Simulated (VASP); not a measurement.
# Ti3Nb (Pm-3m) in VASP: notebook

The runs below take Ti3Nb through single point, relaxation of cell and atoms, with PBEsol.

Program: VASP 6.6.1. These are calculated values, not measurements. Logs are shortened: lines on timing, memory, paths and dates and some standing lists are left out, and cuts for length are marked.

## Step 1: The cell of the first run

The structure is cubic, space group Pm-3m (No. 221). Conventional cell: a = 4.078 Å, b = 4.078 Å, c = 4.078 Å, α = 90.00°, β = 90.00°, γ = 90.00°. Within 3.8 Å of Ti (site symmetry 4/mmm) lie 8 Ti at 2.88 Å and 4 Nb at 2.88 Å. Nb (site symmetry m-3m) has 12 Ti at 2.88 Å within 3.8 Å.

## Step 2: Single point, PBEsol

The input, INCAR:

```
  ALGO = Normal
  EDIFF = 1E-7
  ENCUT = 520
  GGA = PS
  ISIF = 2
  ISMEAR = -1
  LASPH = T
  LCHARG = F
  LREAL = F
  LWAVE = F
  NBANDS = 32
  NELM = 60
  PREC = Accurate
  SIGMA = 0.1
```

The input, KPOINTS:

```
k-points
0
Gamma
  6 6 6
```

The input, POSCAR:

```
Ti3Nb
1.0
    4.0779812978      0.0000000000      0.0000000000
    0.0000000000      4.0779812978      0.0000000000
    0.0000000000      0.0000000000      4.0779812978
Ti Nb
3 1
Direct
    0.0000000000      0.5000000000      0.5000000000
    0.5000000000      0.0000000000      0.5000000000
    0.5000000000      0.5000000000      0.0000000000
    0.0000000000      0.0000000000      0.0000000000
```

Potentials or basis: VASP PAW PBE potentials, release 64 (Ti_sv, Nb_sv).

Run with:

```sh
cat potpaw_PBE.64/Ti_sv/POTCAR potpaw_PBE.64/Nb_sv/POTCAR > POTCAR
mpirun -np 1 vasp_std > vasp.out
```

OUTCAR:

```text
EDIFF = 1E-7
   ENCUT = 520
   GGA = PS
   ISIF = 2
   ISMEAR = -1
   LASPH = T
   LREAL = F
   NELM = 60
   PREC = Accurate

 ion  position               nearest neighbor table
   1  0.000  0.500  0.500-   2 2.88   3 2.88   4 2.88   3 2.88   4 2.88   2 2.88   4 2.88   4 2.88
                             2 2.88   3 2.88   3 2.88   2 2.88
   2  0.500  0.000  0.500-   1 2.88   3 2.88   4 2.88   3 2.88   4 2.88   1 2.88   3 2.88   3 2.88
                             1 2.88   4 2.88   4 2.88   1 2.88
   3  0.500  0.500  0.000-   1 2.88   2 2.88   4 2.88   1 2.88   2 2.88   2 2.88   4 2.88   2 2.88
                             1 2.88   4 2.88   1 2.88   4 2.88
   4  0.000  0.000  0.000-   1 2.88   2 2.88   3 2.88   1 2.88   2 2.88   1 2.88   3 2.88   1 2.88
                             2 2.88   3 2.88   2 2.88   3 2.88

  LATTYP: Found a simple cubic cell.
 ALAT       =     4.0779812978

  Lattice vectors:

 A1 = (   4.0779812978,   0.0000000000,   0.0000000000)
 A2 = (   0.0000000000,   4.0779812978,   0.0000000000)
 A3 = (   0.0000000000,   0.0000000000,   4.0779812978)

Analysis of symmetry for initial positions (statically):
=====================================================================
 Subroutine PRICEL returns:
 Original cell was already a primitive cell.

 Routine SETGRP: Setting up the symmetry group for a
 simple cubic supercell.

 Subroutine GETGRP returns: Found 48 space group operations
 (whereof 48 operations were pure point group operations)
 out of a pool of 48 trial point group operations.

The static configuration has the point symmetry O_h .

Analysis of symmetry for dynamics (positions and initial velocities):
=====================================================================
 Subroutine PRICEL returns:
 Original cell was already a primitive cell.

 Routine SETGRP: Setting up the symmetry group for a
 simple cubic supercell.

 Subroutine GETGRP returns: Found 48 space group operations
 (whereof 48 operations were pure point group operations)
 out of a pool of 48 trial point group operations.

The dynamic configuration has the point symmetry O_h .

 Subroutine INISYM returns: Found 48 space group operations
 (whereof 48 operations are pure point group operations),
 and found     1 'primitive' translations

----------------------------------------------------------------------------------------

                                     Primitive cell

  volume of cell :      67.8165

  direct lattice vectors                    reciprocal lattice vectors
     4.077981298  0.000000000  0.000000000     0.245219369  0.000000000  0.000000000
     0.000000000  4.077981298  0.000000000     0.000000000  0.245219369  0.000000000
     0.000000000  0.000000000  4.077981298     0.000000000  0.000000000  0.245219369

  length of vectors
     4.077981298  4.077981298  4.077981298     0.245219369  0.245219369  0.245219369

  position of ions in fractional coordinates (direct lattice)
     0.000000000  0.500000000  0.500000000
     0.500000000  0.000000000  0.500000000
     0.500000000  0.500000000  0.000000000
     0.000000000  0.000000000  0.000000000

  ion indices of the primitive-cell ions
   primitive index   ion index
                 1           1
                 2           2
                 3           3
                 4           4

----------------------------------------------------------------------------------------

 KPOINTS: k-points

Automatic generation of k-mesh.
 Grid dimensions read from file:
 generate k-points for:    6    6    6

 Generating k-lattice:

  Cartesian coordinates                     Fractional coordinates (reciprocal lattice)
     0.040869895  0.000000000  0.000000000     0.166666667  0.000000000  0.000000000
     0.000000000  0.040869895  0.000000000     0.000000000  0.166666667  0.000000000
     0.000000000  0.000000000  0.040869895     0.000000000  0.000000000  0.166666667

  Length of vectors
     0.040869895  0.040869895  0.040869895

  Shift w.r.t. Gamma in fractional coordinates (k-lattice)
     0.000000000  0.000000000  0.000000000

 Subroutine IBZKPT returns following result:
 ===========================================

 Found     20 irreducible k-points:

 Following reciprocal coordinates:
            Coordinates               Weight
  0.000000  0.000000  0.000000      1.000000
  0.166667  0.000000  0.000000      6.000000
  0.333333  0.000000  0.000000      6.000000
  0.500000  0.000000  0.000000      3.000000
  0.166667  0.166667  0.000000     12.000000
  0.333333  0.166667  0.000000     24.000000
[... 12 lines left out ...]
  0.500000  0.500000  0.333333      6.000000
  0.500000  0.500000  0.500000      1.000000
   k-points           NKPTS =     20   k-points in BZ     NKDIM =     20   number of bands    NBANDS=     32
   number of dos      NEDOS =    301   number of ions     NIONS =      4
   total plane-waves  NPLWV =  27000
   dimension x,y,z NGX =    30 NGY =   30 NGZ =   30
   dimension x,y,z NGXF=    60 NGYF=   60 NGZF=   60
   ions per type =               3   1
   NGX,Y,Z   is equivalent  to a cutoff of  12.23, 12.23, 12.23 a.u.
   NGXF,Y,Z  is equivalent  to a cutoff of  24.46, 24.46, 24.46 a.u.
 SYSTEM =  unknown system
   PREC   = accura    normal or accurate (medium, high low for compatibility)
   ISTART =      0    job   : 0-new  1-cont  2-samecut
   ICHARG =      2    charge: 1-file 2-atom 10-const
   ISPIN  =      1    spin polarized calculation?
   LNONCOLLINEAR =      F non collinear calculations
   LSORBIT =      F    spin-orbit coupling
   LASPH  =      T    aspherical Exc in radial PAW
   ENCUT  =  520.0 eV  38.22 Ry    6.18 a.u.   7.58  7.58  7.58*2*pi/ulx,y,z
   NELM   =     60;   NELMIN=  2; NELMDL= -5     # of ELM steps
   EDIFF  = 0.1E-06   stopping-criterion for ELM
   LREAL  =      F    real-space projection
   EDIFFG = 0.1E-05   stopping-criterion for IOM
   NSW    =      0    number of steps for IOM
   IBRION =     -1    ionic relax: 0-MD 1-quasi-New 2-CG
   NFREE  =      0    steps in history (QN), initial steepest desc. (CG)
   ISIF   =      2    stress and relaxation
   ISYM   =      2    0-nonsym 1-usesym 2-fastsym
   POTIM  = 0.5000    time-step for ionic-motion
   TEBEG  =    0.0;   TEEND  =   0.0 temperature during run
   PSTRESS=    0.0 pullay stress
   NELECT =      49.0000    total number of electrons
   NUPDOWN=      -1.0000    fix difference up-down
   EMIN   =  10.00;   EMAX   =-10.00  energy-range for DOS
   EFERMI =   0.00;   METHOD = LEGACY
   ISMEAR =    -1;   SIGMA  =   0.10  broadening in eV -4-tet -1-fermi 0-gaus
   EFERMI_NEDOS =   21; number of points for ismear=-14 and -15
   IALGO  =     38    algorithm
   IMIX   =      4    mixing-type and parameters
     AMIX     =   0.40;   BMIX     =  1.00
     AMIX_MAG =   1.60;   BMIX_MAG =  1.00
  volume/ion in A,a.u.               =      16.95       114.41
  Fermi-wavevector in a.u.,A,eV,Ry     =   1.469022  2.776049 29.361721  2.158026
  Thomas-Fermi vector in A             =   2.584449
   LORBIT       =      0    0 simple, 1 ext, 2 COOP (PROOUT), +10 PAW based schemes
   GGA     = PS    functional components
   LHFCALC =     F    Hartree Fock is set to
   AEXX    =    0.0000 exact exchange contribution
   IVDW    =     0    specifies the selected vdW correction
   LEPSILON=     F    determine dielectric tensor
   LRPA    =     F    only Hartree local field effects (RPA)
 non-spin polarized calculation
  energy-cutoff  :      520.00
  volume of cell :       67.82
 maximum number of plane-waves:      1856
   NGX = 15   NGY = 15   NGZ = 15

 number of electron      49.0000020 magnetization

 Free energy of the ion-electron system (eV)
  ---------------------------------------------------
  ext. energy  EPLUGINS =         0.00000000
  ---------------------------------------------------
  free energy    TOTEN  =       -35.72210961 eV

  energy without entropy =      -35.52900837  energy(sigma->0) =      -35.62555899

 E-fermi :   9.3595     XC(G=0): -12.0631

 val. band max:        9.3538890087   @ k =   0.3333   0.3333   0.1667
 cond. band min:       9.4087597082   @ k =   0.5000   0.5000   0.1667
 fundamental gap:      0.0548706995
 Fermi energy:         9.3594550448

 k-point     1 :       0.0000    0.0000    0.0000
  band No.  band energies     occupation
      1     -47.1070      2.00000
      2     -46.9642      2.00000
      3     -46.9642      2.00000
      4     -44.9038      2.00000
      5     -23.6711      2.00000
      6     -23.6711      2.00000
[... 24 lines left out ...]
     31      12.5439      0.00000
     32      12.9430      0.00000

 k-point     2 :       0.1667    0.0000    0.0000
  band No.  band energies     occupation
      1     -47.0980      2.00000
      2     -46.9723      2.00000
      3     -46.9641      2.00000
      4     -44.9047      2.00000
      5     -23.6477      2.00000
      6     -23.6477      2.00000
[... 24 lines left out ...]
     31      12.0030      0.00000
     32      12.6588      0.00000

 k-point     3 :       0.3333    0.0000    0.0000
  band No.  band energies     occupation
      1     -47.0749      2.00000
      2     -46.9938      2.00000
      3     -46.9638      2.00000
      4     -44.9066      2.00000
      5     -23.5887      2.00000
      6     -23.5887      2.00000
[... 24 lines left out ...]
     31      11.8381      0.00000
     32      12.2195      0.00000

 k-point     4 :       0.5000    0.0000    0.0000
  band No.  band energies     occupation
      1     -47.0560      2.00000
      2     -47.0118      2.00000
      3     -46.9637      2.00000
      4     -44.9075      2.00000
      5     -23.5443      2.00000
      6     -23.5443      2.00000
[... 514 lines left out ...]
     31      10.3351      0.00012
     32      10.4038      0.00006

 k-point    19 :       0.5000    0.5000    0.3333
  band No.  band energies     occupation
      1     -47.0090      2.00000
      2     -47.0090      2.00000
      3     -47.0090      2.00000
      4     -44.9078      2.00000
      5     -23.7511      2.00000
      6     -23.6619      2.00000
[... 24 lines left out ...]
     31      10.1669      0.00062
     32      10.1679      0.00062

 k-point    20 :       0.5000    0.5000    0.5000
  band No.  band energies     occupation
      1     -47.0089      2.00000
      2     -47.0089      2.00000
      3     -47.0089      2.00000
      4     -44.9075      2.00000
      5     -23.7884      2.00000
      6     -23.6787      2.00000
[... 24 lines left out ...]
     31      10.3957      0.00006
     32      10.3957      0.00006

------------------------ aborting loop because EDIFF is reached ----------------------------------------

  FORCE on cell =-STRESS in cart. coord.  units (eV):
  Direction    XX          YY          ZZ          XY          YZ          ZX
  --------------------------------------------------------------------------------------
  -------------------------------------------------------------------------------------
  Total       -0.1027317     -0.1027317     -0.1027317      0.0000000     -0.0000000      0.0000000
  in kB       -2.4270546     -2.4270546     -2.4270546      0.0000000     -0.0000000      0.0000000
  external PRESSURE =      -2.4270546 kB  Pullay stress =       0.0000000 kB

 VOLUME and BASIS-vectors are now :
 -----------------------------------------------------------------------------
  energy-cutoff  :      520.00
  volume of cell :       67.82
      direct lattice vectors                 reciprocal lattice vectors
     4.077981298  0.000000000  0.000000000     0.245219369  0.000000000  0.000000000
     0.000000000  4.077981298  0.000000000     0.000000000  0.245219369  0.000000000
     0.000000000  0.000000000  4.077981298     0.000000000  0.000000000  0.245219369

 POSITION                                       TOTAL-FORCE (eV/Angst)
 -----------------------------------------------------------------------------------
      0.00000      2.03899      2.03899         0.000000      0.000000      0.000000
      2.03899      0.00000      2.03899         0.000000      0.000000      0.000000
      2.03899      2.03899      0.00000         0.000000      0.000000      0.000000
      0.00000      0.00000      0.00000         0.000000      0.000000      0.000000
 -----------------------------------------------------------------------------------
    total drift:                                0.000000      0.000000     -0.000000

  FREE ENERGIE OF THE ION-ELECTRON SYSTEM (eV)
  ---------------------------------------------------
  free  energy   TOTEN  =       -35.7221096093 eV

  energy  without entropy=      -35.5290083724  energy(sigma->0) =      -35.62555899
```

Wall time 85 s (1 thread of Intel Xeon 8259CL, shared host); peak memory 0.19 GiB.

What came out:

| Property | Result |
| --- | --- |
| Free energy | -35.7221 eV |
| Pressure | -0.2 GPa |
| Band gap on the k mesh | zero (an odd number of electrons rules out a gap without spin polarisation) |

Caveat: the PAW data sets were made with another functional, which shifts forces and pressure a little.

## Step 3: Relaxation of cell and atoms, PBEsol

This run uses another cell than the first one, of 17.66 Å³/atom.

The input, INCAR:

```
  ALGO = Normal
  EDIFF = 1E-7
  EDIFFG = -0.02
  ENCUT = 600
  GGA = PS
  IBRION = 2
  ISIF = 3
  ISMEAR = -1
  LASPH = True
  LCHARG = False
  LREAL = False
  LWAVE = False
  NELM = 60
  NSW = 80
  PREC = Accurate
  SIGMA = 0.1
```

KPOINTS is that of step 2.

The input, POSCAR:

```
Ti3Nb
1.0
    4.1334330000      0.0000000000      0.0000000000
    0.0000000000      4.1334330000      0.0000000000
    0.0000000000      0.0000000000      4.1334330000
Ti Nb
3 1
Direct
    0.0000000000      0.5000000000      0.5000000000
    0.5000000000      0.0000000000      0.5000000000
    0.5000000000      0.5000000000      0.0000000000
    0.0000000000      0.0000000000      0.0000000000
```

Potentials or basis: VASP PAW PBE potentials, release 64 (Ti_sv, Nb_sv).

Run with:

```sh
cat potpaw_PBE.64/Ti_sv/POTCAR potpaw_PBE.64/Nb_sv/POTCAR > POTCAR
mpirun -np 1 vasp_std > vasp.out
```

It took 3.6 min on 1 thread of Intel Xeon 8259CL, shared host; peak memory 0.24 GiB.

The run converged. Its results:

- Free energy: -35.7231 eV
- Relaxed volume: 16.93 Å³/atom
- Relaxed cell: a = 4.076 Å, b = 4.076 Å, c = 4.076 Å, α = 90.00°, β = 90.00°, γ = 90.00°
- Space group after relaxing (to 0.1 Å): Pm-3m (No. 221)
- Energy gained by relaxing: 12.0 meV/atom
- Ionic steps: 3
- Pressure after relaxing: 0.0 GPa
- Band gap on the k mesh: zero (an odd number of electrons rules out a gap without spin polarisation)

The path:
```csv
step,energy change (eV),largest force (eV/Å),pressure (GPa),volume (Å³)
1,0.0000,0.0000,-5.09,70.62
2,-0.0036,0.0000,5.53,65.05
3,-0.0480,0.0000,-0.03,67.71
```

Final structure:
```
Ti Nb
1.0
     4.07588    0.00000    0.00000
     0.00000    4.07588    0.00000
     0.00000    0.00000    4.07588
Ti Nb
3 1
Direct
  0.00000 0.50000 0.50000
  0.50000 0.00000 0.50000
  0.50000 0.50000 0.00000
  0.00000 0.00000 0.00000
```

Levels at points of the mesh, in eV from the Fermi level:
| k point | band 20 | band 21 | band 22 | band 23 | band 24 | band 25 | band 26 | band 27 | band 28 | band 29 |
| --- | --- | --- | --- | --- | --- | --- | --- | --- | --- | --- |
| (0.00, 0.00, 0.00) | -2.72 | -2.33 | -2.33 | -2.33 | 0.70 | 0.70 | 0.70 | 2.58 | 2.58 | 3.19 |
| (0.50, 0.00, 0.00) | -1.60 | -1.32 | -0.94 | -0.94 | -0.74 | -0.34 | -0.34 | 1.00 | 1.08 | 1.98 |
| (0.50, 0.50, 0.00) | -1.98 | -0.91 | -0.91 | -0.68 | -0.48 | -0.34 | -0.22 | -0.15 | -0.15 | 1.63 |
| (0.50, 0.50, 0.50) | -2.68 | 0.31 | 0.31 | 0.57 | 0.57 | 0.57 | 0.60 | 0.64 | 0.64 | 0.64 |

Caveat: the PAW data sets were made with another functional, which shifts forces and pressure a little.
